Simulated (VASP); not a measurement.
# Li8Nb7SiO23 (a cell with a defect) in VASP: a series of runs

Aim: see how the results for Li8Nb7SiO23 (a cell with a defect) move with the level of theory and the settings. Levels: LDA, PBE. Tasks: single point.

Program: VASP 6.6.1. These are calculated values, not measurements. Logs are shortened: lines on timing, memory, paths and dates and some standing lists are left out, and cuts for length are marked.

## Step 1: The cell of the first run

The cell holds a defect, 39 atoms: a = 5.550 Å, b = 11.101 Å, c = 11.101 Å, α = 55.75°, β = 55.75°, γ = 55.75°.

## Step 2: Single point, LDA

Input file INCAR:

```
SYSTEM = Li8Nb7SiO23
PREC = Accurate ; ENCUT = 650
EDIFF = 1E-6 ; ISMEAR = -1
SIGMA = 0.01 ; LREAL = Auto
LASPH = .TRUE. ; NELM = 120
ALGO = Normal ; ISIF = 2
LWAVE = .FALSE. ; LCHARG = .TRUE.
LELF = .TRUE. ; LVHAR = .TRUE.
NBANDS = 154 ; NELECT = 256.0
GGA_COMPAT = .FALSE.
```

Input file KPOINTS:

```
Automatic mesh
0
Gamma
  1 1 1
  0.25 0.25 0.25
```

Input file POSCAR:

```
Li8Nb7SiO23
1.0
    2.5949501352      1.4981951591      4.6722232478
   -5.1899002704      2.9963903182      9.3444464955
    0.0000000000     -5.9927806363      9.3444464955
Li Nb O Si
8 7 23 1
Direct
    0.7352112010      0.3521745943      0.3654171914
    0.1845196070      0.1090395153      0.1264624887
    0.8018218068      0.3654565391      0.8616631205
    0.1845733122      0.1147473070      0.6176852525
    0.6988905895      0.8505414936      0.3737635273
    0.2199114477      0.6061790615      0.1113050901
    0.7456033255      0.8251537854      0.8636601760
    0.2120838546      0.6200500464      0.6079217337
    1.0216888070      0.4989081936      0.4987162870
    0.5070949932      0.2436526859      0.2540879513
    1.0326865412      0.4833505343      0.9914152771
    0.9792740820      1.0029456756      0.5125782086
    0.4996915671      0.7478442215      0.2457265755
    0.9469708745      1.0063181300      1.0048243350
    0.4950466899      0.7499489141      0.7529639689
    0.2693011543      0.3258213560      0.4350774845
    0.6679342919      0.4367395878      0.1285720923
    0.8763491646      0.1461261332      0.3283943606
    0.3873043669      0.0703904912      0.3919241387
    0.8153095454      0.1822943027      0.0677339199
    0.1662376856      0.3778683417      0.1837896541
    0.2846748181      0.3148508606      0.9139859097
    0.6469189738      0.4448200390      0.6373062373
    0.8459500761      0.1477203108      0.8237492076
    0.7556141175      0.1932353499      0.5987638987
    0.1921287423      0.3827237833      0.6832357578
    0.2545019448      0.8319466821      0.4435353871
    0.6035387104      0.9525509042      0.1392779953
    0.8802411277      0.6435982191      0.3263786480
    0.3944013394      0.5681975521      0.3845301020
    0.7868059637      0.6872756466      0.0734585255
    0.1545031833      0.8893083307      0.1797536740
    0.2757009972      0.8356379822      0.9387888862
    0.6274341134      0.9455819423      0.6442412534
    0.8935206147      0.6375974252      0.8221661393
    0.3978877183      0.5659236808      0.8906929672
    0.7789225482      0.6911079998      0.5764862284
    0.1353481682      0.8822141189      0.7004933957
    0.5296324900      0.2964349311      0.7193829386
```

Potentials or basis: VASP PAW LDA potentials, release 64 (Li_sv, Nb_sv, O, Si).

On the command line:

```bash
$ cat potpaw_LDA.64/Li_sv/POTCAR potpaw_LDA.64/Nb_sv/POTCAR potpaw_LDA.64/O/POTCAR potpaw_LDA.64/Si/POTCAR > POTCAR
$ mpirun -np 1 vasp_std > vasp.out
```

OUTCAR:

```text
SYSTEM = Li8Nb7SiO23
   PREC = Accurate
   ENCUT = 650
   EDIFF = 1E-6
   ISMEAR = -1
   LREAL = Auto
   LASPH = .TRUE.
   NELM = 120
   ISIF = 2
   NELECT = 256.0

 ion  position               nearest neighbor table
   1  0.735  0.352  0.365-  30 2.09  21 2.14  18 2.17  25 2.19
   2  0.185  0.109  0.126-  28 2.00  18 2.01  20 2.08  22 2.23  32 2.25
   3  0.802  0.365  0.862-  26 1.97  20 2.04  36 2.11
   4  0.185  0.115  0.618-  24 2.06  25 2.12  16 2.15  34 2.16  39 2.87
   5  0.699  0.851  0.374-  37 2.04  19 2.10  29 2.17  27 2.23
   6  0.220  0.606  0.111-  29 2.14  17 2.15  33 2.23  31 2.25  36 2.28
   7  0.746  0.825  0.864-  35 1.99  31 2.00  38 2.05  33 2.20
   8  0.212  0.620  0.608-  35 2.05  27 2.06  23 2.15  37 2.24  39 2.80
   9  0.022  0.499  0.499-  16 1.88  29 1.92  23 1.95  30 2.05  26 2.14  37 2.15
  10  0.507  0.244  0.254-  19 1.86  21 1.89  20 1.99  16 2.08  18 2.11  17 2.17
  11  0.033  0.483  0.991-  17 1.87  35 1.89  22 1.92  21 2.11  36 2.14  31 2.29
  12  0.979  0.003  0.513-  34 1.87  27 1.89  18 1.92  38 2.12  19 2.20  25 2.21
  13  0.500  0.748  0.246-  31 1.86  30 1.88  32 1.89  28 2.14  29 2.19  27 2.25
  14  0.947  0.006  0.005-  28 1.81  24 1.88  33 1.90  20 2.05  32 2.19
  15  0.495  0.750  0.753-  38 1.88  37 1.89  36 1.90  34 2.14  33 2.17  35 2.18
  16  0.269  0.326  0.435-   9 1.88  10 2.08   4 2.15
  17  0.668  0.437  0.129-  11 1.87   6 2.15  10 2.17
  18  0.876  0.146  0.328-  12 1.92   2 2.01  10 2.11   1 2.17
  19  0.387  0.070  0.392-  10 1.86   5 2.10  12 2.20
  20  0.815  0.182  0.068-  10 1.99   3 2.04  14 2.05   2 2.08
  21  0.166  0.378  0.184-  10 1.89  11 2.11   1 2.14
  22  0.285  0.315  0.914-  39 1.85  11 1.92   2 2.23
  23  0.647  0.445  0.637-  39 1.68   9 1.95   8 2.15
  24  0.846  0.148  0.824-  14 1.88  39 2.01   4 2.06
  25  0.756  0.193  0.599-  39 1.70   4 2.12   1 2.19  12 2.21
  26  0.192  0.383  0.683-  39 1.73   3 1.97   9 2.14
  27  0.255  0.832  0.444-  12 1.89   8 2.06   5 2.23  13 2.25
  28  0.604  0.953  0.139-  14 1.81   2 2.00  13 2.14
  29  0.880  0.644  0.326-   9 1.92   6 2.14   5 2.17  13 2.19
  30  0.394  0.568  0.385-  13 1.88   9 2.05   1 2.09
  31  0.787  0.687  0.073-  13 1.86   7 2.00   6 2.25  11 2.29
  32  0.155  0.889  0.180-  13 1.89  14 2.19   2 2.25
  33  0.276  0.836  0.939-  14 1.90  15 2.17   7 2.20   6 2.23
  34  0.627  0.946  0.644-  12 1.87  15 2.14   4 2.16
  35  0.894  0.638  0.822-  11 1.89   7 1.99   8 2.05  15 2.18
  36  0.398  0.566  0.891-  15 1.90   3 2.11  11 2.14   6 2.28
  37  0.779  0.691  0.576-  15 1.89   5 2.04   9 2.15   8 2.24
  38  0.135  0.882  0.700-  15 1.88   7 2.05  12 2.12
  39  0.530  0.296  0.719-  23 1.68  25 1.70  26 1.73  22 1.85  24 2.01   8 2.80   4 2.87

  LATTYP: Found a base centered monoclinic cell.
 ALAT       =    15.1977748150
 B/A-ratio  =     0.6829815988
 C/A-ratio  =     0.3652177897
 COS(beta)  =    -0.0918250334

  Lattice vectors:

 A1 = (   7.7848504056,  -1.4981951591,  -4.6722232477)
 A2 = (   2.5949501352,   7.4909757954,  -4.6722232477)
 A3 = (   2.5949501352,   1.4981951591,   4.6722232478)

Analysis of symmetry for initial positions (statically):
=====================================================================
 Subroutine PRICEL returns:
 Original cell was already a primitive cell.

 Routine SETGRP: Setting up the symmetry group for a
 base centered monoclinic supercell.

 Subroutine GETGRP returns: Found  1 space group operations
 (whereof  1 operations were pure point group operations)
 out of a pool of  4 trial point group operations.

The static configuration has the point symmetry C_1 .

Analysis of symmetry for dynamics (positions and initial velocities):
=====================================================================
 Subroutine PRICEL returns:
 Original cell was already a primitive cell.

 Routine SETGRP: Setting up the symmetry group for a
 base centered monoclinic supercell.

 Subroutine GETGRP returns: Found  1 space group operations
 (whereof  1 operations were pure point group operations)
 out of a pool of  4 trial point group operations.

The dynamic configuration has the point symmetry C_1 .

 Subroutine INISYM returns: Found  1 space group operations
 (whereof  1 operations are pure point group operations),
 and found     1 'primitive' translations

----------------------------------------------------------------------------------------

                                     Primitive cell

  volume of cell :     435.9455

  direct lattice vectors                    reciprocal lattice vectors
     2.594950135  1.498195159  4.672223248     0.192681930  0.111244964  0.071343623
    -5.189900270  2.996390318  9.344446495    -0.096340965  0.055622482  0.035671811
     0.000000000 -5.992780636  9.344446495    -0.000000000 -0.111244964  0.035671811

  length of vectors
     5.550497727 11.100995454 11.100995454     0.233648626  0.116824313  0.116824313

  position of ions in fractional coordinates (direct lattice)
     0.735211201  0.352174594  0.365417191
     0.184519607  0.109039515  0.126462489
     0.801821807  0.365456539  0.861663120
     0.184573312  0.114747307  0.617685253
     0.698890590  0.850541494  0.373763527
     0.219911448  0.606179062  0.111305090
[... 31 lines left out ...]
     0.135348168  0.882214119  0.700493396
     0.529632490  0.296434931  0.719382939

  ion indices of the primitive-cell ions
   primitive index   ion index
                 1           1
                 2           2
                 3           3
                 4           4
                 5           5
                 6           6
[... 31 lines left out ...]
                38          38
                39          39

----------------------------------------------------------------------------------------

 KPOINTS: Automatic mesh

Automatic generation of k-mesh.
 Grid dimensions read from file:
 generate k-points for:    1    1    1

 Generating k-lattice:

  Cartesian coordinates                     Fractional coordinates (reciprocal lattice)
     0.192681930  0.111244964  0.071343623     1.000000000  0.000000000  0.000000000
    -0.096340965  0.055622482  0.035671811     0.000000000  1.000000000  0.000000000
    -0.000000000 -0.111244964  0.035671811     0.000000000  0.000000000  1.000000000

  Length of vectors
     0.233648626  0.116824313  0.116824313

  Shift w.r.t. Gamma in fractional coordinates (k-lattice)
     0.250000000  0.250000000  0.250000000

 Subroutine IBZKPT returns following result:
 ===========================================

 Found      1 irreducible k-points:

 Following reciprocal coordinates:
            Coordinates               Weight
  0.250000  0.250000  0.250000      2.000000
   k-points           NKPTS =      1   k-points in BZ     NKDIM =      1   number of bands    NBANDS=    154
   number of dos      NEDOS =    301   number of ions     NIONS =     39
   total plane-waves  NPLWV = 442368
   dimension x,y,z NGX =    48 NGY =   96 NGZ =   96
   dimension x,y,z NGXF=    96 NGYF=  192 NGZF=  192
   ions per type =               8   7  23   1
   NGX,Y,Z   is equivalent  to a cutoff of  14.38, 14.38, 14.38 a.u.
   NGXF,Y,Z  is equivalent  to a cutoff of  28.75, 28.75, 28.75 a.u.
 SYSTEM =  Li8Nb7SiO23
   PREC   = accura    normal or accurate (medium, high low for compatibility)
   ISTART =      0    job   : 0-new  1-cont  2-samecut
   ICHARG =      2    charge: 1-file 2-atom 10-const
   ISPIN  =      1    spin polarized calculation?
   LNONCOLLINEAR =      F non collinear calculations
   LSORBIT =      F    spin-orbit coupling
   LASPH  =      T    aspherical Exc in radial PAW
   ENCUT  =  650.0 eV  47.77 Ry    6.91 a.u.  11.54 23.08 23.08*2*pi/ulx,y,z
   NELM   =    120;   NELMIN=  2; NELMDL= -5     # of ELM steps
   EDIFF  = 0.1E-05   stopping-criterion for ELM
   LREAL  =      T    real-space projection
   EDIFFG = 0.1E-04   stopping-criterion for IOM
   NSW    =      0    number of steps for IOM
   IBRION =     -1    ionic relax: 0-MD 1-quasi-New 2-CG
   NFREE  =      0    steps in history (QN), initial steepest desc. (CG)
   ISIF   =      2    stress and relaxation
   ISYM   =      2    0-nonsym 1-usesym 2-fastsym
   POTIM  = 0.5000    time-step for ionic-motion
   TEBEG  =    0.0;   TEEND  =   0.0 temperature during run
   PSTRESS=    0.0 pullay stress
   NELECT =     256.0000    total number of electrons
   NUPDOWN=      -1.0000    fix difference up-down
   EMIN   =  10.00;   EMAX   =-10.00  energy-range for DOS
   EFERMI =   0.00;   METHOD = LEGACY
   ISMEAR =    -1;   SIGMA  =   0.01  broadening in eV -4-tet -1-fermi 0-gaus
   EFERMI_NEDOS =   21; number of points for ismear=-14 and -15
   IALGO  =     38    algorithm
   IMIX   =      4    mixing-type and parameters
     AMIX     =   0.40;   BMIX     =  1.00
     AMIX_MAG =   1.60;   BMIX_MAG =  1.00
  volume/ion in A,a.u.               =      11.18        75.43
  Fermi-wavevector in a.u.,A,eV,Ry     =   1.370916  2.590655 25.570922  1.879410
  Thomas-Fermi vector in A             =   2.496659
   LORBIT       =      0    0 simple, 1 ext, 2 COOP (PROOUT), +10 PAW based schemes
   GGA     = CA    functional components
   LHFCALC =     F    Hartree Fock is set to
   AEXX    =    0.0000 exact exchange contribution
   IVDW    =     0    specifies the selected vdW correction
   LEPSILON=     F    determine dielectric tensor
   LRPA    =     F    only Hartree local field effects (RPA)
 non-spin polarized calculation
  energy-cutoff  :      650.00
  volume of cell :      435.95
 maximum number of plane-waves:     16398
 NGX is ok and might be reduce to    48
   NGX = 23   NGY = 47   NGZ = 47

 number of electron     255.9999996 magnetization

 Free energy of the ion-electron system (eV)
  ---------------------------------------------------
  ext. energy  EPLUGINS =         0.00000000
  ---------------------------------------------------
  free energy    TOTEN  =      -338.76411141 eV

  energy without entropy =     -338.76411141  energy(sigma->0) =     -338.76411141

 E-fermi :   3.4941     XC(G=0): -10.8968

 val. band max:        3.2131246365   @ k =   0.2500   0.2500   0.2500
 cond. band min:       6.1635413417   @ k =   0.2500   0.2500   0.2500
 fundamental gap:      2.9504167052
 Fermi energy:         3.4940537954

 k-point     1 :       0.2500    0.2500    0.2500
  band No.  band energies     occupation
      1     -51.2746      2.00000
      2     -51.2687      2.00000
      3     -51.2310      2.00000
      4     -51.2289      2.00000
      5     -51.1470      2.00000
      6     -51.1417      2.00000
[... 132 lines left out ...]
    139       7.1677      0.00000
    140       7.2680      0.00000
 [bands above 140 left out]

------------------------ aborting loop because EDIFF is reached ----------------------------------------

  FORCE on cell =-STRESS in cart. coord.  units (eV):
  Direction    XX          YY          ZZ          XY          YZ          ZX
  --------------------------------------------------------------------------------------
  -------------------------------------------------------------------------------------
  Total      -45.7523791    -34.4797049    -43.8962115     -2.3844861      9.1008638      0.7003520
  in kB     -168.1481255   -126.7190442   -161.3263798     -8.7634104     33.4472921      2.5739182
  external PRESSURE =    -152.0645165 kB  Pullay stress =       0.0000000 kB

 VOLUME and BASIS-vectors are now :
 -----------------------------------------------------------------------------
  energy-cutoff  :      650.00
  volume of cell :      435.95
      direct lattice vectors                 reciprocal lattice vectors
     2.594950135  1.498195159  4.672223248     0.192681930  0.111244964  0.071343623
    -5.189900270  2.996390318  9.344446495    -0.096340965  0.055622482  0.035671811
     0.000000000 -5.992780636  9.344446495    -0.000000000 -0.111244964  0.035671811

 POSITION                                       TOTAL-FORCE (eV/Angst)
 -----------------------------------------------------------------------------------
      0.08009     -0.03312     10.14057         0.011606      0.006960     -0.033890
     -0.08709     -0.15469      3.06275        -0.016649     -0.053299     -0.009234
      0.18400     -2.86742     15.21304         0.014418      0.009482      0.017712
     -0.11657     -3.08130      7.70654        -0.018438     -0.002901     -0.039453
     -2.60064      1.35575     14.70583         0.000585     -0.035949     -0.037254
     -2.57535      1.47879      7.73197        -0.003069      0.000848     -0.028969
[... 31 lines left out ...]
     -4.22738     -1.35167     15.42190         0.184084      0.174718     -0.042851
     -0.16410     -2.62938     11.96682        -0.031577      0.038069      0.108703
 -----------------------------------------------------------------------------------
    total drift:                                0.001550      0.009851     -0.022613

  FREE ENERGIE OF THE ION-ELECTRON SYSTEM (eV)
  ---------------------------------------------------
  free  energy   TOTEN  =      -338.7641114089 eV

  energy  without entropy=     -338.7641114089  energy(sigma->0) =     -338.76411141
```

It took 11 min on 1 thread of Intel Xeon 8259CL, shared host; peak memory 0.65 GiB.

Results:

- Free energy: -338.7641 eV
- Largest force: 0.308 eV/Å

Forces on the atoms (eV/Å):
```
Li   0.012  0.007 -0.034
Li  -0.017 -0.053 -0.009
Li   0.014  0.009  0.018
Li  -0.018 -0.003 -0.039
Li   0.001 -0.036 -0.037
Li  -0.003  0.001 -0.029
Li   0.083 -0.001 -0.061
Li  -0.020 -0.006 -0.002
Nb  -0.032 -0.009  0.095
Nb  -0.023  0.021  0.144
Nb  -0.043 -0.018  0.116
Nb   0.027  0.019  0.099
Nb  -0.002  0.020  0.134
Nb  -0.055 -0.162  0.017
Nb  -0.025  0.024  0.125
O   -0.132  0.183 -0.024
O    0.254  0.053 -0.044
O   -0.057 -0.227 -0.063
O   -0.229  0.068 -0.022
O    0.041 -0.260 -0.074
O    0.169  0.155 -0.022
O   -0.225  0.197  0.075
O    0.252  0.115 -0.023
O   -0.032 -0.190  0.024
O    0.070 -0.043  0.013
O   -0.003  0.211  0.000
O   -0.156  0.128  0.003
O    0.245  0.050 -0.037
O   -0.039 -0.225 -0.017
O   -0.254  0.035 -0.053
O    0.011 -0.224 -0.038
O    0.156  0.124 -0.033
O   -0.185  0.117 -0.093
O    0.275  0.057 -0.070
O   -0.047 -0.204 -0.022
O   -0.232  0.063 -0.046
O    0.069 -0.210 -0.035
O    0.184  0.175 -0.043
Si  -0.032  0.038  0.109
```

Levels at points of the mesh, in eV from the Fermi level:
```tsv
k point	band 126	band 127	band 128	band 129	band 130	band 131
(0.25, 0.25, 0.25)	-0.75	-0.73	-0.28	2.67	2.79	2.89
```

Caveat: the k points lie up to 1.14 Å⁻¹ apart; the cell carries a net charge on a neutralising background, which shifts energy and pressure; the cell is charged against a uniform background, so pressure and absolute levels hang on convention.

(Part 1 of 2 ends here.)
